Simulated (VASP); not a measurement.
# Cs (Im-3m) in VASP: notebook, part 2 of 2

VASP 6.6.1. Earlier steps stand in the parts before.

## 3. Relaxation of cell and atoms, BLYP+D3(BJ)

This run uses another cell than the first one, of 111.66 Å³/atom, 1.065 times its volume.

The input, INCAR:

```
SYSTEM = Cs
PREC = Accurate ; ENCUT = 600
EDIFF = 1E-6 ; ISMEAR = 0
SIGMA = 0.1 ; LREAL = .False.
LASPH = .True. ; NELM = 80
ALGO = Fast ; ISIF = 3
LWAVE = .False. ; LCHARG = .False.
GGA = B5 ; ALDAX = 1.0
AGGAX = 1.0 ; AGGAC = 1.0
ALDAC = 0.0 ; IVDW = 12
VDW_S6 = 1.0 ; VDW_S8 = 2.6996
VDW_A1 = 0.4298 ; VDW_A2 = 4.2359
IBRION = 2 ; NSW = 80
EDIFFG = -0.005
```

The input, KPOINTS:

```
regular mesh
0
Gamma
  8 8 8
  0 0 0
```

The input, POSCAR:

```
Cs
1.0
   -3.0335000000      3.0335000000      3.0335000000
    3.0335000000     -3.0335000000      3.0335000000
    3.0335000000      3.0335000000     -3.0335000000
Cs
1
Direct
    0.0000000000      0.0000000000      0.0000000000
```

Potentials or basis: VASP PAW PBE potentials, release 64 (Cs_sv).

Started as:

```bash
$ cat potpaw_PBE.64/Cs_sv/POTCAR > POTCAR
$ mpirun -np 1 vasp_std > vasp.out
```

OUTCAR:

```text
SYSTEM = Cs
   PREC = Accurate
   ENCUT = 600
   EDIFF = 1E-6
   ISMEAR = 0
   LREAL = .False.
   LASPH = .True.
   NELM = 80
   ISIF = 3
   GGA = B5
   IVDW = 12
   IBRION = 2
   NSW = 80
   EDIFFG = -0.005
 IVDW          = 12

 ion  position               nearest neighbor table
   1  0.000  0.000  0.000-

  LATTYP: Found a body centered cubic cell.
 ALAT       =     6.0670000000

  Lattice vectors:

 A1 = (  -3.0335000000,   3.0335000000,   3.0335000000)
 A2 = (   3.0335000000,  -3.0335000000,   3.0335000000)
 A3 = (   3.0335000000,   3.0335000000,  -3.0335000000)

Analysis of symmetry for initial positions (statically):
=====================================================================
 Subroutine PRICEL returns:
 Original cell was already a primitive cell.

 Routine SETGRP: Setting up the symmetry group for a
 body centered cubic supercell.

 Subroutine GETGRP returns: Found 48 space group operations
[... 9 lines left out ...]

 Routine SETGRP: Setting up the symmetry group for a
 body centered cubic supercell.

 Subroutine GETGRP returns: Found 48 space group operations
[... 11 lines left out ...]
                                     Primitive cell

  volume of cell :     111.6586

  direct lattice vectors                    reciprocal lattice vectors
    -3.033500000  3.033500000  3.033500000     0.000000000  0.164826108  0.164826108
     3.033500000 -3.033500000  3.033500000     0.164826108  0.000000000  0.164826108
     3.033500000  3.033500000 -3.033500000     0.164826108  0.164826108  0.000000000

  length of vectors
     5.254176125  5.254176125  5.254176125     0.233099318  0.233099318  0.233099318

  position of ions in fractional coordinates (direct lattice)
     0.000000000  0.000000000  0.000000000

  ion indices of the primitive-cell ions
   primitive index   ion index
                 1           1

----------------------------------------------------------------------------------------

 KPOINTS: regular mesh

Automatic generation of k-mesh.
 Grid dimensions read from file:
 generate k-points for:    8    8    8

 Generating k-lattice:

  Cartesian coordinates                     Fractional coordinates (reciprocal lattice)
     0.000000000  0.020603264  0.020603264     0.125000000  0.000000000  0.000000000
     0.020603264  0.000000000  0.020603264     0.000000000  0.125000000  0.000000000
     0.020603264  0.020603264  0.000000000     0.000000000  0.000000000  0.125000000

  Length of vectors
     0.029137415  0.029137415  0.029137415

  Shift w.r.t. Gamma in fractional coordinates (k-lattice)
     0.000000000  0.000000000  0.000000000

 Subroutine IBZKPT returns following result:
 ===========================================

 Found     29 irreducible k-points:

 Following reciprocal coordinates:
            Coordinates               Weight
  0.000000  0.000000  0.000000      1.000000
  0.125000  0.000000  0.000000     12.000000
  0.250000  0.000000  0.000000     12.000000
  0.375000  0.000000  0.000000     12.000000
  0.500000  0.000000  0.000000      6.000000
  0.125000  0.125000  0.000000     24.000000
[... 16 lines left out ...]
 -0.250000  0.250000  0.250000      6.000000
 -0.375000  0.375000  0.250000     24.000000
 [... further k-points ...]
   k-points           NKPTS =     29   k-points in BZ     NKDIM =     29   number of bands    NBANDS=      8
   number of dos      NEDOS =    301   number of ions     NIONS =      1
   total plane-waves  NPLWV =  74088
   dimension x,y,z NGX =    42 NGY =   42 NGZ =   42
   dimension x,y,z NGXF=    84 NGYF=   84 NGZF=   84
   ions per type =               1
   NGX,Y,Z   is equivalent  to a cutoff of  13.29, 13.29, 13.29 a.u.
   NGXF,Y,Z  is equivalent  to a cutoff of  26.58, 26.58, 26.58 a.u.
 SYSTEM =  Cs
   PREC   = accura    normal or accurate (medium, high low for compatibility)
   ISTART =      0    job   : 0-new  1-cont  2-samecut
   ICHARG =      2    charge: 1-file 2-atom 10-const
   ISPIN  =      1    spin polarized calculation?
   LNONCOLLINEAR =      F non collinear calculations
   LSORBIT =      F    spin-orbit coupling
   LASPH  =      T    aspherical Exc in radial PAW
   ENCUT  =  600.0 eV  44.10 Ry    6.64 a.u.  10.49 10.49 10.49*2*pi/ulx,y,z
   NELM   =     80;   NELMIN=  2; NELMDL= -5     # of ELM steps
   EDIFF  = 0.1E-05   stopping-criterion for ELM
   LREAL  =      F    real-space projection
   EDIFFG = -.5E-02   stopping-criterion for IOM
   NSW    =     80    number of steps for IOM
   IBRION =      2    ionic relax: 0-MD 1-quasi-New 2-CG
   NFREE  =      1    steps in history (QN), initial steepest desc. (CG)
   ISIF   =      3    stress and relaxation
   ISYM   =      2    0-nonsym 1-usesym 2-fastsym
   POTIM  = 0.5000    time-step for ionic-motion
   TEBEG  =    0.0;   TEEND  =   0.0 temperature during run
   PSTRESS=    0.0 pullay stress
   NELECT =       9.0000    total number of electrons
   NUPDOWN=      -1.0000    fix difference up-down
   EMIN   =  10.00;   EMAX   =-10.00  energy-range for DOS
   EFERMI =   0.00;   METHOD = LEGACY
   ISMEAR =     0;   SIGMA  =   0.10  broadening in eV -4-tet -1-fermi 0-gaus
   EFERMI_NEDOS =   21; number of points for ismear=-14 and -15
   IALGO  =     68    algorithm
   IMIX   =      4    mixing-type and parameters
     AMIX     =   0.40;   BMIX     =  1.00
     AMIX_MAG =   1.60;   BMIX_MAG =  1.00
  volume/ion in A,a.u.               =     111.66       753.51
  Fermi-wavevector in a.u.,A,eV,Ry     =   0.707172  1.336361  6.804166  0.500092
  Thomas-Fermi vector in A             =   1.793149
   LORBIT       =      0    0 simple, 1 ext, 2 COOP (PROOUT), +10 PAW based schemes
   GGA     = B5    functional components
   LHFCALC =     F    Hartree Fock is set to
   AEXX    =    0.0000 exact exchange contribution
   IVDW    =    12    specifies the selected vdW correction
   LEPSILON=     F    determine dielectric tensor
   LRPA    =     F    only Hartree local field effects (RPA)
 conjugate gradient relaxation of ions
 non-spin polarized calculation
 RMM-DIIS sequential band-by-band and
 Gauss-broadening in eV      SIGMA  =   0.10
  energy-cutoff  :      600.00
  volume of cell :      111.66
 maximum number of plane-waves:      3784
 NGX is ok and might be reduce to    42
   NGX = 21   NGY = 21   NGZ = 21

--------------------------------------- Ionic step        1  -------------------------------------------

 number of electron       8.9999998 magnetization

 Free energy of the ion-electron system (eV)
  ---------------------------------------------------
  ext. energy  EPLUGINS =         0.00000000
  ---------------------------------------------------
  free energy    TOTEN  =        -0.51214427 eV

  energy without entropy =       -0.50195684  energy(sigma->0) =       -0.50705056

------------------------ aborting loop because EDIFF is reached ----------------------------------------

 Edisp (eV)   -0.24135

 E8    (eV) :    -0.2029

  FORCE on cell =-STRESS in cart. coord.  units (eV):
  Direction    XX          YY          ZZ          XY          YZ          ZX
  --------------------------------------------------------------------------------------
  -------------------------------------------------------------------------------------
  Total      -0.07155    -0.07155    -0.07155     0.00000     0.00000     0.00000
  in kB      -1.02661    -1.02661    -1.02661     0.00000     0.00000     0.00000
  external pressure =       -1.03 kB  Pullay stress =        0.00 kB
[... 215 lines left out ...]
  energy  without entropy=       -0.7456389563  energy(sigma->0) =       -0.75071549

--------------------------------------- Ionic step        7  -------------------------------------------

 number of electron       9.0000001 magnetization

 Free energy of the ion-electron system (eV)
  ---------------------------------------------------
  ext. energy  EPLUGINS =         0.00000000
  ---------------------------------------------------
  free energy    TOTEN  =        -0.50120531 eV

  energy without entropy =       -0.49105483  energy(sigma->0) =       -0.49613007

 E-fermi :   1.1301     XC(G=0):  -5.2111

 val. band max:        1.1273833971   @ k =   0.3750   0.1250   0.0000
 cond. band min:       1.1767825269   @ k =   0.2500   0.2500   0.0000
 fundamental gap:      0.0493991299
 Fermi energy:         1.1300974615

 k-point     1 :       0.0000    0.0000    0.0000
  band No.  band energies     occupation
      1     -22.7971      2.00000
      2      -9.5667      2.00000
      3      -9.5667      2.00000
      4      -9.5667      2.00000
      5      -0.6256      2.00000
      6       3.4544      0.00000
      7       3.4544      0.00000
      8       3.4544      0.00000
[... 243 lines left out ...]
 k-point    24 :      -0.3750    0.3750    0.2500
  band No.  band energies     occupation
      1     -22.7841      2.00000
      2      -9.7042      2.00000
      3      -9.6535      2.00000
      4      -9.6355      2.00000
      5       1.2955      0.01933
      6       2.1757      0.00000
      7       3.3107      0.00000
      8       3.3535      0.00000

 [... further k-points ...]

------------------------ aborting loop because EDIFF is reached ----------------------------------------

 Edisp (eV)   -0.25459

 E8    (eV) :    -0.2139

  FORCE on cell =-STRESS in cart. coord.  units (eV):
  Direction    XX          YY          ZZ          XY          YZ          ZX
  --------------------------------------------------------------------------------------
  -------------------------------------------------------------------------------------
  Total      -0.00081    -0.00081    -0.00081     0.00000     0.00000    -0.00000
  in kB      -0.01229    -0.01229    -0.01229     0.00000     0.00000    -0.00000
  external pressure =       -0.01 kB  Pullay stress =        0.00 kB
[... 16 lines left out ...]
  FREE ENERGIE OF THE ION-ELECTRON SYSTEM (eV)
  ---------------------------------------------------
  free  energy   TOTEN  =        -0.7557950679 eV

  energy  without entropy=       -0.7456445873  energy(sigma->0) =       -0.75071983

 reached required accuracy - stopping structural energy minimisation
```

It took 2.2 min on 1 thread of Intel Xeon 6975P-C (Granite Rapids), shared host; peak memory 0.28 GiB.

Results:

* Free energy: -0.7558 eV
* Relaxed volume: 105.54 Å³/atom
* Relaxed cell: a = 5.156 Å, b = 5.156 Å, c = 5.156 Å, α = 109.47°, β = 109.47°, γ = 109.47°
* Space group after relaxing (to 0.05 Å): Im-3m (No. 229)
* Energy gained by relaxing: 2.3 meV/atom
* Ionic steps: 7
* Pressure after relaxing: 0.0 GPa
* Band gap on the k mesh: none (metal or under the smearing width)
* Dispersion energy per atom: -0.255 eV

The path:
| step | energy change (eV) | largest force (eV/Å) | pressure (GPa) | volume (Å³) |
| --- | --- | --- | --- | --- |
| 1 | 0.0000 | 0.0000 | -0.10 | 111.66 |
| 2 | -0.0008 | 0.0000 | -0.10 | 110.51 |
| 3 | -0.0021 | 0.0000 | -0.04 | 107.10 |
| 4 | -0.0005 | 0.0000 | 0.12 | 100.49 |
| 5 | -0.0023 | 0.0000 | 0.01 | 105.39 |
| 6 | -0.0023 | 0.0000 | -0.01 | 105.71 |
| 7 | -0.0023 | 0.0000 | 0.00 | 105.54 |

Final structure:
```
Cs
1.0
    -2.97706    2.97706    2.97706
     2.97706   -2.97706    2.97706
     2.97706    2.97706   -2.97706
Cs
1
Direct
  0.00000 0.00000 0.00000
```

Levels at points of the mesh, in eV from the Fermi level:
```
           k point  band 2  band 3  band 4  band 5  band 6  band 7  band 8
(0.00, 0.00, 0.00)  -10.70  -10.70  -10.70   -1.76    2.32    2.32    2.32
(0.50, 0.00, 0.00)  -10.88  -10.76  -10.70   -0.05    1.10    1.49    3.09
(0.50, 0.50, 0.50)  -10.83  -10.83  -10.83    0.55    0.55    3.28    3.28
```

Caveat: the PAW data sets were made with another functional, which shifts forces and pressure a little; pairwise dispersion overbinds metals, which lowers pressure and volume. The run has no spin-orbit coupling, so splittings on Cs are missing.
